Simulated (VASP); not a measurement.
# LuSb (Fm-3m) in VASP: single point with PBEsol

Aim: the single point of LuSb with PBEsol.

All numbers are computed with VASP 6.6.1; they aren't measurements. Logs are shortened: lines on timing, memory, paths and dates and some standing lists are left out, and cuts for length are marked.

**1. The structure**

Symmetry: Fm-3m, No. 225, cubic system. The conventional cell has a = 5.997 Å, b = 5.997 Å, c = 5.997 Å, α = 90.00°, β = 90.00°, γ = 90.00°. Around Lu (site symmetry m-3m) lie 6 Sb at 3.00 Å. Around Sb (site symmetry m-3m) lie 6 Lu at 3.00 Å.

The cell is a database's computed one.

**2. Single point, PBEsol**

The input, INCAR:

```
PREC = Accurate
ENCUT = 520
EDIFF = 1E-6
ISMEAR = 0
SIGMA = 0.1
LREAL = F
LASPH = T
NELM = 60
ALGO = Normal
ISIF = 2
LWAVE = F
LCHARG = F
GGA = PS
NBANDS = 22
```

The input, KPOINTS:

```
Automatic mesh
0
Gamma
  12 12 12
```

The input, POSCAR:

```
LuSb
1.0
    0.0000000000      2.9985872294      2.9985872294
    2.9985872294      0.0000000000      2.9985872294
    2.9985872294      2.9985872294      0.0000000000
Lu Sb
1 1
Direct
    0.0000000000      0.0000000000      0.0000000000
    0.5000000000      0.5000000000      0.5000000000
```

Potentials or basis: VASP PAW PBE potentials, release 64 (Lu, Sb).

Command:

```console
$ cat potpaw_PBE.64/Lu/POTCAR potpaw_PBE.64/Sb/POTCAR > POTCAR
$ mpirun -np 1 vasp_std > vasp.out
```

OUTCAR:

```text
PREC = Accurate
   ENCUT = 520
   EDIFF = 1E-6
   ISMEAR = 0
   LREAL = F
   LASPH = T
   NELM = 60
   ISIF = 2
   GGA = PS

 ion  position               nearest neighbor table
   1  0.000  0.000  0.000-   2 3.00   2 3.00   2 3.00   2 3.00   2 3.00   2 3.00
   2  0.500  0.500  0.500-   1 3.00   1 3.00   1 3.00   1 3.00   1 3.00   1 3.00

  LATTYP: Found a face centered cubic cell.
 ALAT       =     5.9971744588

  Lattice vectors:

 A1 = (   0.0000000000,   2.9985872294,   2.9985872294)
 A2 = (   2.9985872294,   0.0000000000,   2.9985872294)
 A3 = (   2.9985872294,   2.9985872294,   0.0000000000)

Analysis of symmetry for initial positions (statically):
=====================================================================
 Subroutine PRICEL returns:
 Original cell was already a primitive cell.

 Routine SETGRP: Setting up the symmetry group for a
 face centered cubic supercell.

 Subroutine GETGRP returns: Found 48 space group operations
 (whereof 48 operations were pure point group operations)
 out of a pool of 48 trial point group operations.

The static configuration has the point symmetry O_h .

Analysis of symmetry for dynamics (positions and initial velocities):
=====================================================================
 Subroutine PRICEL returns:
 Original cell was already a primitive cell.

 Routine SETGRP: Setting up the symmetry group for a
 face centered cubic supercell.

 Subroutine GETGRP returns: Found 48 space group operations
 (whereof 48 operations were pure point group operations)
 out of a pool of 48 trial point group operations.

The dynamic configuration has the point symmetry O_h .

 Subroutine INISYM returns: Found 48 space group operations
 (whereof 48 operations are pure point group operations),
 and found     1 'primitive' translations

----------------------------------------------------------------------------------------

                                     Primitive cell

  volume of cell :      53.9237

  direct lattice vectors                    reciprocal lattice vectors
     0.000000000  2.998587229  2.998587229    -0.166745191  0.166745191  0.166745191
     2.998587229  0.000000000  2.998587229     0.166745191 -0.166745191  0.166745191
     2.998587229  2.998587229  0.000000000     0.166745191  0.166745191 -0.166745191

  length of vectors
     4.240642728  4.240642728  4.240642728     0.288811143  0.288811143  0.288811143

  position of ions in fractional coordinates (direct lattice)
     0.000000000  0.000000000  0.000000000
     0.500000000  0.500000000  0.500000000

  ion indices of the primitive-cell ions
   primitive index   ion index
                 1           1
                 2           2

----------------------------------------------------------------------------------------

 KPOINTS: Automatic mesh

Automatic generation of k-mesh.
 Grid dimensions read from file:
 generate k-points for:   12   12   12

 Generating k-lattice:

  Cartesian coordinates                     Fractional coordinates (reciprocal lattice)
    -0.013895433  0.013895433  0.013895433     0.083333333  0.000000000  0.000000000
     0.013895433 -0.013895433  0.013895433     0.000000000  0.083333333  0.000000000
     0.013895433  0.013895433 -0.013895433     0.000000000  0.000000000  0.083333333

  Length of vectors
     0.024067595  0.024067595  0.024067595

  Shift w.r.t. Gamma in fractional coordinates (k-lattice)
     0.000000000  0.000000000  0.000000000

 Subroutine IBZKPT returns following result:
 ===========================================

 Found     72 irreducible k-points:

 Following reciprocal coordinates:
            Coordinates               Weight
  0.000000  0.000000  0.000000      1.000000
  0.083333  0.000000  0.000000      8.000000
  0.166667  0.000000  0.000000      8.000000
  0.250000  0.000000  0.000000      8.000000
  0.333333  0.000000  0.000000      8.000000
  0.416667  0.000000  0.000000      8.000000
[... 16 lines left out ...]
  0.500000  0.166667  0.000000     24.000000
 -0.416667  0.166667  0.000000     24.000000
 [... further k-points ...]
   k-points           NKPTS =     72   k-points in BZ     NKDIM =     72   number of bands    NBANDS=     22
   number of dos      NEDOS =    301   number of ions     NIONS =      2
   total plane-waves  NPLWV =  32768
   dimension x,y,z NGX =    32 NGY =   32 NGZ =   32
   dimension x,y,z NGXF=    64 NGYF=   64 NGZF=   64
   ions per type =               1   1
   NGX,Y,Z   is equivalent  to a cutoff of  12.54, 12.54, 12.54 a.u.
   NGXF,Y,Z  is equivalent  to a cutoff of  25.09, 25.09, 25.09 a.u.
 SYSTEM =  unknown system
   PREC   = accura    normal or accurate (medium, high low for compatibility)
   ISTART =      0    job   : 0-new  1-cont  2-samecut
   ICHARG =      2    charge: 1-file 2-atom 10-const
   ISPIN  =      1    spin polarized calculation?
   LNONCOLLINEAR =      F non collinear calculations
   LSORBIT =      F    spin-orbit coupling
   LASPH  =      T    aspherical Exc in radial PAW
   ENCUT  =  520.0 eV  38.22 Ry    6.18 a.u.   7.88  7.88  7.88*2*pi/ulx,y,z
   NELM   =     60;   NELMIN=  2; NELMDL= -5     # of ELM steps
   EDIFF  = 0.1E-05   stopping-criterion for ELM
   LREAL  =      F    real-space projection
   EDIFFG = 0.1E-04   stopping-criterion for IOM
   NSW    =      0    number of steps for IOM
   IBRION =     -1    ionic relax: 0-MD 1-quasi-New 2-CG
   NFREE  =      0    steps in history (QN), initial steepest desc. (CG)
   ISIF   =      2    stress and relaxation
   ISYM   =      2    0-nonsym 1-usesym 2-fastsym
   POTIM  = 0.5000    time-step for ionic-motion
   TEBEG  =    0.0;   TEEND  =   0.0 temperature during run
   PSTRESS=    0.0 pullay stress
   NELECT =      30.0000    total number of electrons
   NUPDOWN=      -1.0000    fix difference up-down
   EMIN   =  10.00;   EMAX   =-10.00  energy-range for DOS
   EFERMI =   0.00;   METHOD = LEGACY
   ISMEAR =     0;   SIGMA  =   0.10  broadening in eV -4-tet -1-fermi 0-gaus
   EFERMI_NEDOS =   21; number of points for ismear=-14 and -15
   IALGO  =     38    algorithm
   IMIX   =      4    mixing-type and parameters
     AMIX     =   0.40;   BMIX     =  1.00
     AMIX_MAG =   1.60;   BMIX_MAG =  1.00
  volume/ion in A,a.u.               =      26.96       181.95
  Fermi-wavevector in a.u.,A,eV,Ry     =   1.346445  2.544412 24.666188  1.812914
  Thomas-Fermi vector in A             =   2.474276
   LORBIT       =      0    0 simple, 1 ext, 2 COOP (PROOUT), +10 PAW based schemes
   GGA     = PS    functional components
   LHFCALC =     F    Hartree Fock is set to
   AEXX    =    0.0000 exact exchange contribution
   IVDW    =     0    specifies the selected vdW correction
   LEPSILON=     F    determine dielectric tensor
   LRPA    =     F    only Hartree local field effects (RPA)
 non-spin polarized calculation
 Gauss-broadening in eV      SIGMA  =   0.10
  energy-cutoff  :      520.00
  volume of cell :       53.92
 maximum number of plane-waves:      1475
   NGX = 15   NGY = 15   NGZ = 15

 number of electron      30.0000000 magnetization

 Free energy of the ion-electron system (eV)
  ---------------------------------------------------
  ext. energy  EPLUGINS =         0.00000000
  ---------------------------------------------------
  free energy    TOTEN  =       -11.55069950 eV

  energy without entropy =      -11.54932614  energy(sigma->0) =      -11.55001282

 E-fermi :   5.0420     XC(G=0): -10.6071

 val. band max:        5.0291868099   @ k =   0.0833   0.0000   0.0000
 cond. band min:       5.1431025631   @ k =   0.4167   0.3333   0.0000
 fundamental gap:      0.1139157533
 Fermi energy:         5.0420071727

 k-point     1 :       0.0000    0.0000    0.0000
  band No.  band energies     occupation
      1     -51.3583      2.00000
      2     -22.0121      2.00000
      3     -22.0121      2.00000
      4     -22.0121      2.00000
      5      -5.4781      2.00000
      6      -0.0955      2.00000
[... 14 lines left out ...]
     21       9.0479      0.00000
     22      11.8244      0.00000

 k-point     2 :       0.0833    0.0000    0.0000
  band No.  band energies     occupation
      1     -51.3582      2.00000
      2     -22.0170      2.00000
      3     -22.0123      2.00000
      4     -22.0123      2.00000
      5      -5.3917      2.00000
      6      -0.0966      2.00000
[... 14 lines left out ...]
     21       9.6489      0.00000
     22      12.0891      0.00000

 k-point     3 :       0.1667    0.0000    0.0000
  band No.  band energies     occupation
      1     -51.3579      2.00000
      2     -22.0307      2.00000
      3     -22.0128      2.00000
      4     -22.0128      2.00000
      5      -5.1400      2.00000
      6      -0.0994      2.00000
[... 14 lines left out ...]
     21      10.8483      0.00000
     22      12.6842      0.00000

 k-point     4 :       0.2500    0.0000    0.0000
  band No.  band energies     occupation
      1     -51.3576      2.00000
      2     -22.0492      2.00000
      3     -22.0136      2.00000
      4     -22.0136      2.00000
      5      -4.7477      2.00000
      6      -0.1026      2.00000
[... 14 lines left out ...]
     21      11.3672      0.00000
     22      13.0690      0.00000

 k-point     5 :       0.3333    0.0000    0.0000
  band No.  band energies     occupation
      1     -51.3572      2.00000
      2     -22.0675      2.00000
      3     -22.0144      2.00000
      4     -22.0143      2.00000
      5      -4.2681      2.00000
      6      -0.1030      2.00000
[... 417 lines left out ...]
 k-point    22 :       0.4167    0.1667    0.0000
  band No.  band energies     occupation
      1     -51.3568      2.00000
      2     -22.0687      2.00000
      3     -22.0231      2.00000
      4     -22.0222      2.00000
      5      -4.0164      2.00000
      6      -0.0895      2.00000
[... 14 lines left out ...]
     21      11.1404      0.00000
     22      12.9535      0.00000

 k-point    23 :       0.5000    0.1667    0.0000
  band No.  band energies     occupation
      1     -51.3567      2.00000
      2     -22.0771      2.00000
      3     -22.0264      2.00000
      4     -22.0207      2.00000
      5      -3.6977      2.00000
      6      -0.0835      2.00000
[... 14 lines left out ...]
     21      11.0549      0.00000
     22      13.3028      0.00000

 k-point    24 :      -0.4167    0.1667    0.0000
  band No.  band energies     occupation
      1     -51.3566      2.00000
      2     -22.0779      2.00000
      3     -22.0294      2.00000
      4     -22.0182      2.00000
      5      -3.6287      2.00000
      6      -0.0820      2.00000
[... 14 lines left out ...]
     21      11.0016      0.00000
     22      13.6746      0.00000

 [... further k-points ...]

------------------------ aborting loop because EDIFF is reached ----------------------------------------

  FORCE on cell =-STRESS in cart. coord.  units (eV):
  Direction    XX          YY          ZZ          XY          YZ          ZX
  --------------------------------------------------------------------------------------
  -------------------------------------------------------------------------------------
  Total        0.0752191      0.0752191      0.0752191      0.0000000      0.0000000     -0.0000000
  in kB        2.2349025      2.2349025      2.2349025      0.0000000      0.0000000     -0.0000000
  external PRESSURE =       2.2349025 kB  Pullay stress =       0.0000000 kB

 VOLUME and BASIS-vectors are now :
 -----------------------------------------------------------------------------
  energy-cutoff  :      520.00
  volume of cell :       53.92
      direct lattice vectors                 reciprocal lattice vectors
     0.000000000  2.998587229  2.998587229    -0.166745191  0.166745191  0.166745191
     2.998587229  0.000000000  2.998587229     0.166745191 -0.166745191  0.166745191
     2.998587229  2.998587229  0.000000000     0.166745191  0.166745191 -0.166745191

 POSITION                                       TOTAL-FORCE (eV/Angst)
 -----------------------------------------------------------------------------------
      0.00000      0.00000      0.00000        -0.000000      0.000000     -0.000000
      2.99859      2.99859      2.99859         0.000000     -0.000000      0.000000
 -----------------------------------------------------------------------------------
    total drift:                                0.000000     -0.000000     -0.000000

  FREE ENERGIE OF THE ION-ELECTRON SYSTEM (eV)
  ---------------------------------------------------
  free  energy   TOTEN  =       -11.5506995036 eV

  energy  without entropy=      -11.5493261390  energy(sigma->0) =      -11.55001282
```

Wall time 2 min (1 thread of AMD EPYC 7R13, shared host); peak memory 0.22 GiB.

Results:

* Free energy: -11.5507 eV
* Pressure: 0.2 GPa
* Band gap on the k mesh: none (metal or under the smearing width)

Caveat: the PAW data sets were made with another functional, which shifts forces and pressure a little. The run has no spin-orbit coupling, so splittings on Lu, Sb are missing.
